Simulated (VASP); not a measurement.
# HgPd (P4/mmm) in VASP: further runs

The runs below take HgPd through single point, with r2SCAN.

Everything below comes from runs of VASP 6.6.1. Logs are shortened: lines on timing, memory, paths and dates and some standing lists are left out, and cuts for length are marked.

## 1. The cell of the first run

It takes space group P4/mmm (No. 123, tetragonal). The conventional cell has a = 3.043 Å, b = 3.043 Å, c = 3.777 Å, α = 90.00°, β = 90.00°, γ = 90.00°. Within 3.8 Å of Hg (site symmetry 4/mmm) lie 8 Pd at 2.86 Å and 6 Hg at 3.04 to 3.78 Å. Pd (site symmetry 4/mmm) has 8 Hg at 2.86 Å and 6 Pd at 3.04 to 3.78 Å within 3.8 Å.

## 2. Single point, r2SCAN

Contents of POSCAR:

```
HgPd
1.0
    3.0425599279      0.0000000000      0.0000000000
    0.0000000000      3.0425599279      0.0000000000
    0.0000000000      0.0000000000      3.7768899182
Hg Pd
1 1
Direct
    0.0000000000      0.0000000000      0.0000000000
    0.5000000000      0.5000000000      0.5000000000
```

Contents of INCAR.step1:

```
SYSTEM = HgPd
PREC = Accurate
ENCUT = 520
ISMEAR = 0
SIGMA = 0.1
LREAL = .False.
LASPH = .True.
NELM = 60
NBANDS = 18
GGA = PE
ALGO = Normal
EDIFF = 1E-4
LWAVE = .True.
LCHARG = .False.
```

Contents of INCAR.step2:

```
SYSTEM = HgPd
PREC = Accurate
ENCUT = 520
EDIFF = 1E-7
ISMEAR = 0
SIGMA = 0.1
LREAL = .False.
LASPH = .True.
NELM = 60
ALGO = Normal
ISIF = 2
LWAVE = .False.
LCHARG = .True.
METAGGA = R2SCAN
LMIXTAU = .True.
LELF = .True.
LVHAR = .True.
NBANDS = 18
ISTART = 1
```

Contents of KPOINTS:

```
regular mesh
0
Gamma
  14 14 12
  0 0 0
```

Potentials or basis: VASP PAW PBE potentials, release 64 (Hg, Pd).

Launch:

```bash
cat potpaw_PBE.64/Hg/POTCAR potpaw_PBE.64/Pd/POTCAR > POTCAR
cp INCAR.step1 INCAR
mpirun -np 1 vasp_std > vasp.out
cp INCAR.step2 INCAR
mpirun -np 1 vasp_std > vasp.out
```

OUTCAR:

```text
SYSTEM = HgPd
   PREC = Accurate
   ENCUT = 520
   EDIFF = 1E-7
   ISMEAR = 0
   LREAL = .False.
   LASPH = .True.
   NELM = 60
   ISIF = 2
   METAGGA = R2SCAN
   ISTART = 1

 ion  position               nearest neighbor table
   1  0.000  0.000  0.000-   2 2.86   2 2.86   2 2.86   2 2.86   2 2.86   2 2.86   2 2.86   2 2.86

   2  0.500  0.500  0.500-   1 2.86   1 2.86   1 2.86   1 2.86   1 2.86   1 2.86   1 2.86   1 2.86

  LATTYP: Found a simple tetragonal cell.
 ALAT       =     3.0425599279
 C/A-ratio  =     1.2413526792

  Lattice vectors:

 A1 = (   3.0425599279,   0.0000000000,   0.0000000000)
 A2 = (   0.0000000000,   3.0425599279,   0.0000000000)
 A3 = (   0.0000000000,   0.0000000000,   3.7768899182)

Analysis of symmetry for initial positions (statically):
=====================================================================
 Subroutine PRICEL returns:
 Original cell was already a primitive cell.

 Routine SETGRP: Setting up the symmetry group for a
 simple tetragonal supercell.

 Subroutine GETGRP returns: Found 16 space group operations
 (whereof 16 operations were pure point group operations)
 out of a pool of 16 trial point group operations.

The static configuration has the point symmetry D_4h.

Analysis of symmetry for dynamics (positions and initial velocities):
=====================================================================
 Subroutine PRICEL returns:
 Original cell was already a primitive cell.

 Routine SETGRP: Setting up the symmetry group for a
 simple tetragonal supercell.

 Subroutine GETGRP returns: Found 16 space group operations
 (whereof 16 operations were pure point group operations)
 out of a pool of 16 trial point group operations.

The dynamic configuration has the point symmetry D_4h.

 Subroutine INISYM returns: Found 16 space group operations
 (whereof 16 operations are pure point group operations),
 and found     1 'primitive' translations

----------------------------------------------------------------------------------------

                                     Primitive cell

  volume of cell :      34.9633

  direct lattice vectors                    reciprocal lattice vectors
     3.042559928  0.000000000  0.000000000     0.328670601  0.000000000  0.000000000
     0.000000000  3.042559928  0.000000000     0.000000000  0.328670601  0.000000000
     0.000000000  0.000000000  3.776889918     0.000000000  0.000000000  0.264768109

  length of vectors
     3.042559928  3.042559928  3.776889918     0.328670601  0.328670601  0.264768109

  position of ions in fractional coordinates (direct lattice)
     0.000000000  0.000000000  0.000000000
     0.500000000  0.500000000  0.500000000
[... 79 lines left out ...]
   EDIFFG = 0.1E-05   stopping-criterion for IOM
   NSW    =      0    number of steps for IOM
   IBRION =     -1    ionic relax: 0-MD 1-quasi-New 2-CG
   NFREE  =      0    steps in history (QN), initial steepest desc. (CG)
   ISIF   =      2    stress and relaxation
   ISYM   =      2    0-nonsym 1-usesym 2-fastsym
   POTIM  = 0.5000    time-step for ionic-motion
   TEBEG  =    0.0;   TEEND  =   0.0 temperature during run
   PSTRESS=    0.0 pullay stress
   NELECT =      22.0000    total number of electrons
   NUPDOWN=      -1.0000    fix difference up-down
   EMIN   =  10.00;   EMAX   =-10.00  energy-range for DOS
   EFERMI =   0.00;   METHOD = LEGACY
   ISMEAR =     0;   SIGMA  =   0.10  broadening in eV -4-tet -1-fermi 0-gaus
   EFERMI_NEDOS =   21; number of points for ismear=-14 and -15
   IALGO  =     38    algorithm
   IMIX   =      4    mixing-type and parameters
     AMIX     =   0.40;   BMIX     =  1.00
     AMIX_MAG =   1.60;   BMIX_MAG =  1.00
  volume/ion in A,a.u.               =      17.48       117.97
  Fermi-wavevector in a.u.,A,eV,Ry     =   1.402851  2.651004 26.776139  1.967991
  Thomas-Fermi vector in A             =   2.525571
   LORBIT       =      0    0 simple, 1 ext, 2 COOP (PROOUT), +10 PAW based schemes
   METAGGA = R2SCAN    functional components
   LHFCALC =     F    Hartree Fock is set to
   AEXX    =    0.0000 exact exchange contribution
   IVDW    =     0    specifies the selected vdW correction
   LEPSILON=     F    determine dielectric tensor
   LRPA    =     F    only Hartree local field effects (RPA)
 non-spin polarized calculation
 Gauss-broadening in eV      SIGMA  =   0.10
  energy-cutoff  :      520.00
  volume of cell :       34.96
 maximum number of plane-waves:       958
 NGX is ok and might be reduce to    24
   NGX = 11   NGY = 11   NGZ = 15

 number of electron      22.0000001 magnetization

 Free energy of the ion-electron system (eV)
  ---------------------------------------------------
  ext. energy  EPLUGINS =         0.00000000
  ---------------------------------------------------
  free energy    TOTEN  =       -72.70276668 eV

  energy without entropy =      -72.70009522  energy(sigma->0) =      -72.70143095

 E-fermi :   6.5409     XC(G=0): -13.2024

 val. band max:        6.5319032380   @ k =   0.2857   0.2143   0.5000
 cond. band min:       6.5435377937   @ k =   0.0714   0.0714   0.2500
 fundamental gap:      0.0116345557
 Fermi energy:         6.5408693019

 k-point     1 :       0.0000    0.0000    0.0000
  band No.  band energies     occupation
      1      -3.2537      2.00000
      2      -2.3952      2.00000
      3      -2.0143      2.00000
      4      -0.8260      2.00000
      5      -0.8260      2.00000
      6      -0.3676      2.00000
[... 481 lines left out ...]
      5      -1.0991      2.00000
      6       0.6946      2.00000
[... 10 lines left out ...]
     17      20.0893      0.00000
     18      20.5019      0.00000

 [... further k-points ...]

------------------------ aborting loop because EDIFF is reached ----------------------------------------

  FORCE on cell =-STRESS in cart. coord.  units (eV):
  Direction    XX          YY          ZZ          XY          YZ          ZX
  --------------------------------------------------------------------------------------
  -------------------------------------------------------------------------------------
  Total        0.2724240      0.2724240      0.3167737      0.0000000      0.0000000      0.0000000
  in kB       12.4837023     12.4837023     14.5160056      0.0000000      0.0000000      0.0000000
  external PRESSURE =      13.1611367 kB  Pullay stress =       0.0000000 kB

 VOLUME and BASIS-vectors are now :
 -----------------------------------------------------------------------------
  energy-cutoff  :      520.00
  volume of cell :       34.96
      direct lattice vectors                 reciprocal lattice vectors
     3.042559928  0.000000000  0.000000000     0.328670601  0.000000000  0.000000000
     0.000000000  3.042559928  0.000000000     0.000000000  0.328670601  0.000000000
     0.000000000  0.000000000  3.776889918     0.000000000  0.000000000  0.264768109

 POSITION                                       TOTAL-FORCE (eV/Angst)
 -----------------------------------------------------------------------------------
      0.00000      0.00000      0.00000         0.000000      0.000000      0.000000
      1.52128      1.52128      1.88844         0.000000      0.000000      0.000000
 -----------------------------------------------------------------------------------
    total drift:                                0.000000      0.000000     -0.000000

  FREE ENERGIE OF THE ION-ELECTRON SYSTEM (eV)
  ---------------------------------------------------
  free  energy   TOTEN  =       -72.7027666796 eV

  energy  without entropy=      -72.7000952166  energy(sigma->0) =      -72.70143095
```

OUTCAR.step1:

```text
SYSTEM = HgPd
   PREC = Accurate
   ENCUT = 520
   ISMEAR = 0
   LREAL = .False.
   LASPH = .True.
[... 728 lines left out ...]
      0.00000      0.00000      0.00000         0.000000      0.000000      0.000000
      1.52128      1.52128      1.88844         0.000000      0.000000      0.000000
 -----------------------------------------------------------------------------------
    total drift:                                0.000000      0.000000     -0.000000

  FREE ENERGIE OF THE ION-ELECTRON SYSTEM (eV)
  ---------------------------------------------------
  free  energy   TOTEN  =        -5.6915862943 eV

  energy  without entropy=       -5.6889227631  energy(sigma->0) =       -5.69025453
```

Wall time 4.5 min (1 thread of Intel Xeon Platinum 8259CL at 2.50GHz (Skylake/Cascade Lake), shared host); peak memory 0.28 GiB.

Results:

| Quantity | Value |
| --- | --- |
| Free energy | -72.7028 eV |
| Pressure | 1.3 GPa |
| Band gap on the k mesh | zero (bands 11 and 12 overlap by 4.00 eV) |

Levels at points of the mesh, in eV from the Fermi level:
```csv
k point,band 7,band 8,band 9,band 10,band 11,band 12,band 13,band 14,band 15,band 16
"(0.00, 0.00, 0.00)",-3.46,-2.89,-1.63,-1.63,-1.47,2.61,8.24,8.66,8.66,15.37
"(0.50, 0.00, 0.00)",-3.80,-3.56,-3.48,-2.49,-2.01,0.23,9.96,10.11,11.12,11.35
"(0.50, 0.50, 0.00)",-1.88,-1.83,-1.83,-0.89,0.15,0.15,3.07,6.58,10.35,11.32
"(0.00, 0.00, 0.50)",-5.39,-3.83,-2.41,-2.41,-2.01,-1.61,13.12,13.12,14.70,14.88
"(0.50, 0.00, 0.50)",-3.12,-1.84,-1.62,-1.48,-1.35,-0.66,1.79,4.51,14.41,14.83
"(0.50, 0.50, 0.50)",-4.07,-4.07,-1.81,-0.88,1.51,5.49,5.49,6.62,6.62,7.39
```

Caveat: the PAW data sets were made with another functional, which shifts forces and pressure a little; spin-orbit coupling is left out, which moves the levels of the heavy elements.

## 3. Single point, r2SCAN

POSCAR is that of step 2.

Contents of INCAR.step1:

```
  ALGO = Normal
  EDIFF = 1E-4
  ENCUT = 520
  GGA = PE
  ISMEAR = 0
  LASPH = True
  LCHARG = False
  LREAL = False
  LWAVE = True
  NBANDS = 18
  NELM = 60
  PREC = Accurate
  SIGMA = 0.1
```

Contents of INCAR.step2:

```
  ALGO = Normal
  EDIFF = 1E-6
  ENCUT = 520
  ISIF = 2
  ISMEAR = 0
  ISTART = 1
  LASPH = True
  LCHARG = True
  LELF = True
  LMIXTAU = True
  LREAL = False
  LVHAR = True
  LWAVE = False
  METAGGA = R2SCAN
  NBANDS = 18
  NELM = 60
  PREC = Accurate
  SIGMA = 0.1
```

Contents of KPOINTS:

```
k-points
0
Gamma
  14 14 12
```

Potentials or basis: VASP PAW PBE potentials, release 64 (Hg, Pd).

Launch:

```bash
cat potpaw_PBE.64/Hg/POTCAR potpaw_PBE.64/Pd/POTCAR > POTCAR
cp INCAR.step1 INCAR
mpirun -np 1 vasp_std > vasp.out
cp INCAR.step2 INCAR
mpirun -np 1 vasp_std > vasp.out
```

Wall time 4.1 min (1 thread of Intel Xeon Platinum 8259CL at 2.50GHz (Skylake/Cascade Lake), shared host); peak memory 0.28 GiB.

It converged, with:

```
Free energy            : -72.7028 eV
Pressure               : 1.3 GPa
Band gap on the k mesh : zero (bands 11 and 12 overlap by 4.00 eV)
```

Stress tensor (GPa, compression positive):
```
1.28 0.00 0.00
0.00 1.28 0.00
0.00 0.00 1.48
```

Levels at points of the mesh, in eV from the Fermi level:
| k point | band 7 | band 8 | band 9 | band 10 | band 11 | band 12 | band 13 | band 14 | band 15 | band 16 |
| --- | --- | --- | --- | --- | --- | --- | --- | --- | --- | --- |
| (0.00, 0.00, 0.00) | -3.46 | -2.89 | -1.63 | -1.63 | -1.47 | 2.61 | 8.24 | 8.66 | 8.66 | 15.37 |
| (0.50, 0.00, 0.00) | -3.80 | -3.56 | -3.48 | -2.49 | -2.01 | 0.23 | 9.96 | 10.11 | 11.12 | 11.35 |
| (0.50, 0.50, 0.00) | -1.88 | -1.84 | -1.84 | -0.89 | 0.16 | 0.16 | 3.07 | 6.58 | 10.35 | 11.32 |
| (0.00, 0.00, 0.50) | -5.39 | -3.83 | -2.41 | -2.41 | -2.01 | -1.61 | 13.12 | 13.12 | 14.70 | 14.88 |
| (0.50, 0.00, 0.50) | -3.12 | -1.84 | -1.62 | -1.48 | -1.35 | -0.66 | 1.79 | 4.51 | 14.41 | 14.83 |
| (0.50, 0.50, 0.50) | -4.07 | -4.07 | -1.81 | -0.88 | 1.51 | 5.49 | 5.49 | 6.62 | 6.62 | 7.39 |

Caveat: the PAW data sets were made with another functional, which shifts forces and pressure a little; spin-orbit coupling is left out, which moves the levels of the heavy elements.

## 4. Single point, r2SCAN (18.01 Å³/atom)

This run uses another cell than the first one, of 18.01 Å³/atom.

Contents of POSCAR:

```
HgPd
1.0
    3.0726862429      0.0000000000      0.0000000000
    0.0000000000      3.0726862429      0.0000000000
    0.0000000000      0.0000000000      3.8142873000
Hg Pd
1 1
Direct
    0.0000000000      0.0000000000      0.0000000000
    0.5000000000      0.5000000000      0.5000000000
```

Contents of INCAR.step1:

```
  ALGO = Normal
  EDIFF = 1E-4
  ENCUT = 520
  GGA = PE
  ISMEAR = 0
  LASPH = T
  LCHARG = F
  LREAL = F
  LWAVE = T
  NBANDS = 18
  NELM = 100
  PREC = Accurate
  SIGMA = 0.1
```

Contents of INCAR.step2:

```
  ALGO = Normal
  EDIFF = 1E-7
  ENCUT = 520
  ISIF = 2
  ISMEAR = 0
  ISTART = 1
  LASPH = T
  LCHARG = F
  LMIXTAU = T
  LREAL = F
  LWAVE = F
  METAGGA = R2SCAN
  NBANDS = 18
  NELM = 100
  PREC = Accurate
  SIGMA = 0.1
```

KPOINTS is that of step 3.

Launch:

```bash
cat potpaw_PBE.64/Hg/POTCAR potpaw_PBE.64/Pd/POTCAR > POTCAR
cp INCAR.step1 INCAR
mpirun -np 1 vasp_std > vasp.out
cp INCAR.step2 INCAR
mpirun -np 1 vasp_std > vasp.out
```

Run time: 4.7 min. Hardware: 1 thread of Intel Xeon Platinum 8259CL at 2.50GHz (Skylake/Cascade Lake), shared host; peak memory 0.29 GiB.

Results (log left out):

```yaml
Free_energy: -72.6993 eV
Pressure: -2.4 GPa
Band_gap_on_the_k_mesh: zero (bands 11 and 12 overlap by 3.77 eV)
```

Stress tensor (GPa, compression positive):
```
-2.45  0.00  0.00
 0.00 -2.45  0.00
 0.00  0.00 -2.31
```

Levels at points of the mesh, in eV from the Fermi level:
| k point | band 8 | band 9 | band 10 | band 11 | band 12 | band 13 | band 14 | band 15 |
| --- | --- | --- | --- | --- | --- | --- | --- | --- |
| (0.00, 0.00, 0.00) | -2.80 | -1.58 | -1.58 | -1.43 | 2.63 | 7.94 | 8.55 | 8.55 |
| (0.50, 0.00, 0.00) | -3.41 | -3.33 | -2.39 | -1.93 | 0.22 | 9.75 | 9.87 | 10.89 |
| (0.50, 0.50, 0.00) | -1.80 | -1.80 | -0.87 | 0.24 | 0.24 | 2.87 | 6.38 | 10.18 |
| (0.00, 0.00, 0.50) | -3.66 | -2.31 | -2.31 | -1.92 | -1.56 | 12.85 | 12.85 | 14.44 |
| (0.50, 0.00, 0.50) | -1.79 | -1.58 | -1.44 | -1.23 | -0.55 | 1.65 | 4.35 | 14.34 |
| (0.50, 0.50, 0.50) | -3.89 | -1.74 | -0.86 | 1.37 | 5.39 | 5.39 | 6.51 | 6.51 |

Caveat: the PAW data sets were made with another functional, which shifts forces and pressure a little; spin-orbit coupling is left out, which moves the levels of the heavy elements.

## 5. Single point, r2SCAN (18.53 Å³/atom)

This run uses another cell than the first one, of 18.53 Å³/atom.

Contents of POSCAR:

```
HgPd
1.0
    3.1022331155      0.0000000000      0.0000000000
    0.0000000000      3.1022331155      0.0000000000
    0.0000000000      0.0000000000      3.8509653895
Hg Pd
1 1
Direct
    0.0000000000      0.0000000000      0.0000000000
    0.5000000000      0.5000000000      0.5000000000
```

Contents of INCAR.step1:

```
SYSTEM = HgPd
PREC = Accurate
ENCUT = 520
ISMEAR = 0
SIGMA = 0.1
LREAL = .False.
LASPH = .True.
NELM = 100
NBANDS = 18
GGA = PE
ALGO = Normal
EDIFF = 1E-4
LWAVE = .True.
LCHARG = .False.
```

Contents of INCAR.step2:

```
SYSTEM = HgPd
PREC = Accurate
ENCUT = 520
EDIFF = 1E-6
ISMEAR = 0
SIGMA = 0.1
LREAL = .False.
LASPH = .True.
NELM = 100
ALGO = Normal
ISIF = 2
LWAVE = .False.
LCHARG = .True.
METAGGA = R2SCAN
LMIXTAU = .True.
LELF = .True.
LVHAR = .True.
NBANDS = 18
ISTART = 1
```

Contents of KPOINTS:

```
regular mesh
0
Gamma
  14 14 12
  0 0 0
```

Launch:

```bash
cat potpaw_PBE.64/Hg/POTCAR potpaw_PBE.64/Pd/POTCAR > POTCAR
cp INCAR.step1 INCAR
mpirun -np 1 vasp_std > vasp.out
cp INCAR.step2 INCAR
mpirun -np 1 vasp_std > vasp.out
```

It took 4.2 min on 1 thread of Intel Xeon Platinum 8259CL at 2.50GHz (Skylake/Cascade Lake), shared host; peak memory 0.29 GiB.

The run converged. Its results:

```
Free energy            : -72.6739 eV
Pressure               : -5.4 GPa
Band gap on the k mesh : zero (bands 11 and 12 overlap by 3.56 eV)
```

Stress tensor (GPa, compression positive):
```
-5.42  0.00  0.00
 0.00 -5.42  0.00
 0.00  0.00 -5.32
```

Levels at points of the mesh, in eV from the Fermi level:
```csv
k point,band 7,band 8,band 9,band 10,band 11,band 12,band 13,band 14,band 15,band 16
"(0.00, 0.00, 0.00)",-3.20,-2.71,-1.54,-1.54,-1.39,2.65,7.67,8.45,8.45,14.73
"(0.50, 0.00, 0.00)",-3.76,-3.26,-3.18,-2.29,-1.86,0.21,9.55,9.65,10.67,10.91
"(0.50, 0.50, 0.00)",-1.79,-1.77,-1.77,-0.85,0.32,0.32,2.68,6.18,10.01,11.09
"(0.00, 0.00, 0.50)",-4.99,-3.50,-2.21,-2.21,-1.85,-1.50,12.59,12.59,14.19,14.35
"(0.50, 0.00, 0.50)",-2.89,-1.75,-1.54,-1.40,-1.11,-0.45,1.53,4.20,14.26,14.48
"(0.50, 0.50, 0.50)",-3.73,-3.73,-1.68,-0.84,1.23,5.29,5.29,6.40,6.40,7.03
```

Caveat: the cell stands under tension; the PAW data sets were made with another functional, which shifts forces and pressure a little; spin-orbit coupling is left out, which moves the levels of the heavy elements.

## 6. Overview

```csv
cell,gap on the mesh (eV),pressure (GPa)
"a = 3.043, b = 3.043, c = 3.777 Å, 2 atoms",none,1.3
"a = 3.073, b = 3.073, c = 3.814 Å, 2 atoms",none,-2.4
"a = 3.102, b = 3.102, c = 3.851 Å, 2 atoms",none,-5.4
```

Alike in all rows: task single point; level r2SCAN; potentials or basis VASP PAW PBE potentials, release 64 (Hg, Pd); no spin polarisation; k mesh 14 × 14 × 12; cutoff (eV) 520; smearing gaussian 0.1 eV.

Caveats: the PAW data sets were made with another functional, which shifts forces and pressure a little; spin-orbit coupling is left out, which moves the levels of the heavy elements; the cell stands under tension (at least some runs).

Absolute energies hang on the potentials; compare differences alone.
